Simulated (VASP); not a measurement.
# NiIr3 (I4/mmm) in VASP: further runs

Runs on NiIr3. Level: PBEsol. Tasks: single point.

Everything below comes from runs of VASP 6.6.1. Logs are shortened: lines on timing, memory, paths and dates and some standing lists are left out, and cuts for length are marked.

### Step 1. The cell of the first run

The structure is tetragonal, space group I4/mmm (No. 139). The conventional cell has a = 3.685 Å, b = 3.685 Å, c = 7.448 Å, α = 90.00°, β = 90.00°, γ = 90.00°. Within 3.4 Å of Ir (site symmetry 4/mmm) lie 4 Ni at 2.61 Å and 8 Ir at 2.62 Å. Ir (site symmetry -4m2) has 8 Ir at 2.61 to 2.62 Å and 4 Ni at 2.62 Å within 3.4 Å. Within 3.4 Å of Ni (site symmetry 4/mmm) lie 12 Ir at 2.61 to 2.62 Å.

### Step 2. Single point, PBEsol, collinear spin, ferromagnetic start (12.64 Å³/atom)

Contents of INCAR:

```
PREC = Accurate
ENCUT = 520
EDIFF = 1E-6
ISMEAR = -1
SIGMA = 0.05
LREAL = F
LASPH = T
NELM = 150
ALGO = Normal
ISIF = 2
LWAVE = F
LCHARG = T
ISPIN = 2
MAGMOM = 0.6 0.6 0.6 1
LORBIT = 11
LMAXMIX = 4
GGA = PS
LELF = T
LVHAR = T
NBANDS = 30
```

Contents of KPOINTS:

```
Automatic mesh
0
Gamma
  10 10 10
```

Contents of POSCAR:

```
NiIr3
1.0
   -1.8425526381      1.8425526381      3.7237820101
    1.8425526381     -1.8425526381      3.7237820101
    1.8425526381      1.8425526381     -3.7237820101
Ir Ni
3 1
Direct
    0.5000000000      0.5000000000      0.0000000000
    0.2500000000      0.7500000000      0.5000000000
    0.7500000000      0.2500000000      0.5000000000
    0.0000000000      0.0000000000      0.0000000000
```

Potentials or basis: VASP PAW PBE potentials, release 64 (Ir, Ni).

Command:

```
$ cat potpaw_PBE.64/Ir/POTCAR potpaw_PBE.64/Ni/POTCAR > POTCAR
$ mpirun -np 1 vasp_std > vasp.out
```

OUTCAR:

```text
PREC = Accurate
   ENCUT = 520
   EDIFF = 1E-6
   ISMEAR = -1
   LREAL = F
   LASPH = T
   NELM = 150
   ISIF = 2
   ISPIN = 2
   LORBIT = 11
   GGA = PS

 ion  position               nearest neighbor table
   1  0.500  0.500  0.000-   4 2.61   4 2.61   4 2.61   4 2.61   3 2.62   2 2.62   3 2.62   3 2.62
                             2 2.62   2 2.62   3 2.62   2 2.62
   2  0.250  0.750  0.500-   3 2.61   3 2.61   3 2.61   3 2.61   4 2.62   1 2.62   4 2.62   1 2.62
                             4 2.62   4 2.62   1 2.62   1 2.62
   3  0.750  0.250  0.500-   2 2.61   2 2.61   2 2.61   2 2.61   4 2.62   1 2.62   4 2.62   4 2.62
                             1 2.62   1 2.62   4 2.62   1 2.62
   4  0.000  0.000  0.000-   1 2.61   1 2.61   1 2.61   1 2.61   3 2.62   2 2.62   3 2.62   2 2.62
                             3 2.62   3 2.62   2 2.62   2 2.62

  LATTYP: Found a body centered tetragonal cell.
 ALAT       =     3.6851052762
 C/A-ratio  =     2.0209908434

  Lattice vectors:

 A1 = (  -1.8425526381,   1.8425526381,   3.7237820101)
 A2 = (   1.8425526381,  -1.8425526381,   3.7237820101)
 A3 = (   1.8425526381,   1.8425526381,  -3.7237820101)

Analysis of symmetry for initial positions (statically):
=====================================================================
 Subroutine PRICEL returns:
 Original cell was already a primitive cell.

 Routine SETGRP: Setting up the symmetry group for a
 body centered tetragonal supercell.

 Subroutine GETGRP returns: Found 16 space group operations
 (whereof 16 operations were pure point group operations)
 out of a pool of 16 trial point group operations.

The static configuration has the point symmetry D_4h.

Analysis of symmetry for dynamics (positions and initial velocities):
=====================================================================
 Subroutine PRICEL returns:
 Original cell was already a primitive cell.

 Routine SETGRP: Setting up the symmetry group for a
 body centered tetragonal supercell.

 Subroutine GETGRP returns: Found 16 space group operations
 (whereof 16 operations were pure point group operations)
 out of a pool of 16 trial point group operations.

The dynamic configuration has the point symmetry D_4h.

Analysis of structural, dynamic, and magnetic symmetry:
=====================================================================
 Subroutine PRICEL returns:
 Original cell was already a primitive cell.

 Routine SETGRP: Setting up the symmetry group for a
 body centered tetragonal supercell.

 Subroutine GETGRP returns: Found 16 space group operations
 (whereof 16 operations were pure point group operations)
 out of a pool of 16 trial point group operations.

The overall configuration has the point symmetry D_4h.

 Subroutine INISYM returns: Found 16 space group operations
 (whereof 16 operations are pure point group operations),
 and found     1 'primitive' translations

----------------------------------------------------------------------------------------

                                     Primitive cell

  volume of cell :      50.5690

  direct lattice vectors                    reciprocal lattice vectors
    -1.842552638  1.842552638  3.723782010     0.000000000  0.271362668  0.134272092
     1.842552638 -1.842552638  3.723782010     0.271362668  0.000000000  0.134272092
     1.842552638  1.842552638 -3.723782010     0.271362668  0.271362668  0.000000000

  length of vectors
     4.544948064  4.544948064  4.544948064     0.302765078  0.302765078  0.383764766

  position of ions in fractional coordinates (direct lattice)
     0.500000000  0.500000000  0.000000000
     0.250000000  0.750000000  0.500000000
     0.750000000  0.250000000  0.500000000
     0.000000000  0.000000000  0.000000000

  ion indices of the primitive-cell ions
   primitive index   ion index
                 1           1
                 2           2
                 3           3
                 4           4

----------------------------------------------------------------------------------------

 KPOINTS: Automatic mesh
[... 22 lines left out ...]

 Following reciprocal coordinates:
            Coordinates               Weight
  0.000000  0.000000  0.000000      1.000000
  0.100000 -0.000000  0.000000      8.000000
  0.200000 -0.000000  0.000000      8.000000
  0.300000  0.000000  0.000000      8.000000
  0.400000  0.000000 -0.000000      8.000000
  0.500000  0.000000  0.000000      4.000000
[... 16 lines left out ...]
  0.300000  0.300000  0.000000      8.000000
  0.400000  0.300000  0.000000     16.000000
 [... further k-points ...]
   k-points           NKPTS =    102   k-points in BZ     NKDIM =    102   number of bands    NBANDS=     30
   number of dos      NEDOS =    301   number of ions     NIONS =      4
   total plane-waves  NPLWV =  46656
   dimension x,y,z NGX =    36 NGY =   36 NGZ =   36
   dimension x,y,z NGXF=    72 NGYF=   72 NGZF=   72
   ions per type =               3   1
   NGX,Y,Z   is equivalent  to a cutoff of  13.17, 13.17, 13.17 a.u.
   NGXF,Y,Z  is equivalent  to a cutoff of  26.34, 26.34, 26.34 a.u.
 SYSTEM =  unknown system
   PREC   = accura    normal or accurate (medium, high low for compatibility)
   ISTART =      0    job   : 0-new  1-cont  2-samecut
   ICHARG =      2    charge: 1-file 2-atom 10-const
   ISPIN  =      2    spin polarized calculation?
   LNONCOLLINEAR =      F non collinear calculations
   LSORBIT =      F    spin-orbit coupling
   LASPH  =      T    aspherical Exc in radial PAW
   ENCUT  =  520.0 eV  38.22 Ry    6.18 a.u.   8.45  8.45  8.45*2*pi/ulx,y,z
   NELM   =    150;   NELMIN=  2; NELMDL= -5     # of ELM steps
   EDIFF  = 0.1E-05   stopping-criterion for ELM
   LREAL  =      F    real-space projection
   EDIFFG = 0.1E-04   stopping-criterion for IOM
   NSW    =      0    number of steps for IOM
   IBRION =     -1    ionic relax: 0-MD 1-quasi-New 2-CG
   NFREE  =      0    steps in history (QN), initial steepest desc. (CG)
   ISIF   =      2    stress and relaxation
   ISYM   =      2    0-nonsym 1-usesym 2-fastsym
   POTIM  = 0.5000    time-step for ionic-motion
   TEBEG  =    0.0;   TEEND  =   0.0 temperature during run
   PSTRESS=    0.0 pullay stress
   NELECT =      37.0000    total number of electrons
   NUPDOWN=      -1.0000    fix difference up-down
   EMIN   =  10.00;   EMAX   =-10.00  energy-range for DOS
   EFERMI =   0.00;   METHOD = LEGACY
   ISMEAR =    -1;   SIGMA  =   0.05  broadening in eV -4-tet -1-fermi 0-gaus
   EFERMI_NEDOS =   21; number of points for ismear=-14 and -15
   IALGO  =     38    algorithm
   IMIX   =      4    mixing-type and parameters
     AMIX     =   0.40;   BMIX     =  1.00
     AMIX_MAG =   1.60;   BMIX_MAG =  1.00
  volume/ion in A,a.u.               =      12.64        85.31
  Fermi-wavevector in a.u.,A,eV,Ry     =   1.475188  2.787701 29.608724  2.176180
  Thomas-Fermi vector in A             =   2.589868
   LORBIT       =     11    0 simple, 1 ext, 2 COOP (PROOUT), +10 PAW based schemes
   GGA     = PS    functional components
   LHFCALC =     F    Hartree Fock is set to
   AEXX    =    0.0000 exact exchange contribution
   IVDW    =     0    specifies the selected vdW correction
   LEPSILON=     F    determine dielectric tensor
   LRPA    =     F    only Hartree local field effects (RPA)
 spin polarized calculation
  energy-cutoff  :      520.00
  volume of cell :       50.57
 maximum number of plane-waves:      1377
 NGX is ok and might be reduce to    36
   NGX = 17   NGY = 17   NGZ = 17

 number of electron      37.0000003 magnetization       0.0709749

 number of electron      37.0000003 magnetization      -0.0025687

 Free energy of the ion-electron system (eV)
  ---------------------------------------------------
  ext. energy  EPLUGINS =         0.00000000
  ---------------------------------------------------
  free energy    TOTEN  =       -35.43274667 eV

  energy without entropy =      -35.39369728  energy(sigma->0) =      -35.41322198

 E-fermi :  10.7967     XC(G=0): -14.2749

 val. band max:       10.7902898415   @ k =  -0.4000   0.3000   0.0000
 cond. band min:      10.7975665040   @ k =  -0.3000   0.3000   0.0000
 fundamental gap:      0.0072766625
 Fermi energy:        10.7966863173

 spin component 1

 k-point     1 :       0.0000    0.0000    0.0000
  band No.  band energies     occupation
      1      -0.3815      1.00000
      2       3.0445      1.00000
      3       3.6602      1.00000
      4       3.9187      1.00000
      5       5.5148      1.00000
      6       5.6889      1.00000
[... 781 lines left out ...]
     29      26.0001      0.00000
     30      26.8887      0.00000

 [... further k-points ...]

 spin component 2

 k-point     1 :       0.0000    0.0000    0.0000
  band No.  band energies     occupation
      1      -0.3816      1.00000
      2       3.0442      1.00000
      3       3.6599      1.00000
      4       3.9186      1.00000
      5       5.5144      1.00000
      6       5.6887      1.00000
[... 781 lines left out ...]
     29      25.9998      0.00000
     30      26.8884      0.00000

 [... further k-points ...]

------------------------ aborting loop because EDIFF is reached ----------------------------------------

  FORCE on cell =-STRESS in cart. coord.  units (eV):
  Direction    XX          YY          ZZ          XY          YZ          ZX
  --------------------------------------------------------------------------------------
  -------------------------------------------------------------------------------------
  Total        5.9122604      5.9122604      5.8409022      0.0000000      0.0000000      0.0000000
  in kB      187.3182477    187.3182477    185.0574062      0.0000000      0.0000000      0.0000000
  external PRESSURE =     186.5646338 kB  Pullay stress =       0.0000000 kB

 VOLUME and BASIS-vectors are now :
 -----------------------------------------------------------------------------
  energy-cutoff  :      520.00
  volume of cell :       50.57
      direct lattice vectors                 reciprocal lattice vectors
    -1.842552638  1.842552638  3.723782010     0.000000000  0.271362668  0.134272092
     1.842552638 -1.842552638  3.723782010     0.271362668  0.000000000  0.134272092
     1.842552638  1.842552638 -3.723782010     0.271362668  0.271362668  0.000000000

 POSITION                                       TOTAL-FORCE (eV/Angst)
 -----------------------------------------------------------------------------------
      0.00000      0.00000      3.72378         0.000000     -0.000000     -0.000000
      1.84255      0.00000      1.86189        -0.000000     -0.000000     -0.000000
      0.00000      1.84255      1.86189         0.000000      0.000000      0.000000
      0.00000      0.00000      0.00000         0.000000     -0.000000     -0.000000
 -----------------------------------------------------------------------------------
    total drift:                               -0.000000      0.000000      0.000000

  FREE ENERGIE OF THE ION-ELECTRON SYSTEM (eV)
  ---------------------------------------------------
  free  energy   TOTEN  =       -35.4327466738 eV

  energy  without entropy=      -35.3936972835  energy(sigma->0) =      -35.41322198

 total charge

# of ion       s       p       d       tot
------------------------------------------
    1        0.716   0.826   7.015   8.557
    2        0.729   0.792   7.089   8.610
    3        0.729   0.792   7.089   8.610
    4        0.483   0.597   8.386   9.466
--------------------------------------------------
tot          2.657   3.006  29.579  35.243

 magnetization (x)

# of ion       s       p       d       tot
------------------------------------------
    1        0.000   0.000  -0.000  -0.000
    2        0.000   0.000  -0.000  -0.000
    3        0.000   0.000  -0.000  -0.000
    4        0.000   0.000  -0.001  -0.001
--------------------------------------------------
tot          0.000   0.000  -0.002  -0.002
```

Wall time 4.5 min (1 thread of AMD EPYC 9R45 (Zen 5), shared host); peak memory 0.37 GiB.

What came out:

```yaml
Free_energy: -35.4327 eV
Pressure: 18.7 GPa
Net_moment: 0.00 μB per cell
Valence_electrons_inside_the_program's_atomic_spheres: Ir 8.56, 8.61 (each value once); Ni 9.47
```

Levels at points of the mesh, in eV from the Fermi level:
Spin up:
| k point | band 15 | band 16 | band 17 | band 18 | band 19 | band 20 | band 21 | band 22 |
| --- | --- | --- | --- | --- | --- | --- | --- | --- |
| (0.00, 0.00, 0.00) | -1.15 | -1.14 | 0.27 | 0.87 | 1.10 | 1.10 | 1.79 | 2.48 |
| (0.50, 0.00, 0.00) | -1.62 | -1.60 | -1.56 | -1.42 | -0.53 | -0.13 | 0.88 | 1.48 |
| (0.50, 0.50, 0.00) | -1.48 | -0.81 | -0.77 | -0.60 | 0.06 | 0.35 | 1.05 | 1.37 |
| (0.50, 0.50, 0.50) | -0.90 | 0.19 | 0.21 | 0.44 | 1.32 | 1.32 | 1.46 | 2.01 |
Spin down:
```
           k point  band 14  band 15  band 16  band 17  band 18  band 19  band 20  band 21  band 22  band 23
(0.00, 0.00, 0.00)    -1.31    -1.15    -1.14     0.27     0.87     1.10     1.10     1.79     2.48     8.33
(0.50, 0.00, 0.00)    -1.66    -1.62    -1.60    -1.56    -1.42    -0.53    -0.13     0.88     1.48     4.56
(0.50, 0.50, 0.00)    -1.99    -1.48    -0.81    -0.77    -0.60     0.06     0.35     1.04     1.37     1.81
(0.50, 0.50, 0.50)    -1.48    -0.90     0.19     0.21     0.44     1.32     1.32     1.46     2.01     2.01
```

Caveat: the cell stands under pressure; the moments typed at the start vanished in this run; the PAW data sets were made with another functional, which shifts forces and pressure a little; spin-orbit coupling is left out, which moves the levels of the heavy elements.

[end of part 1 of 2]
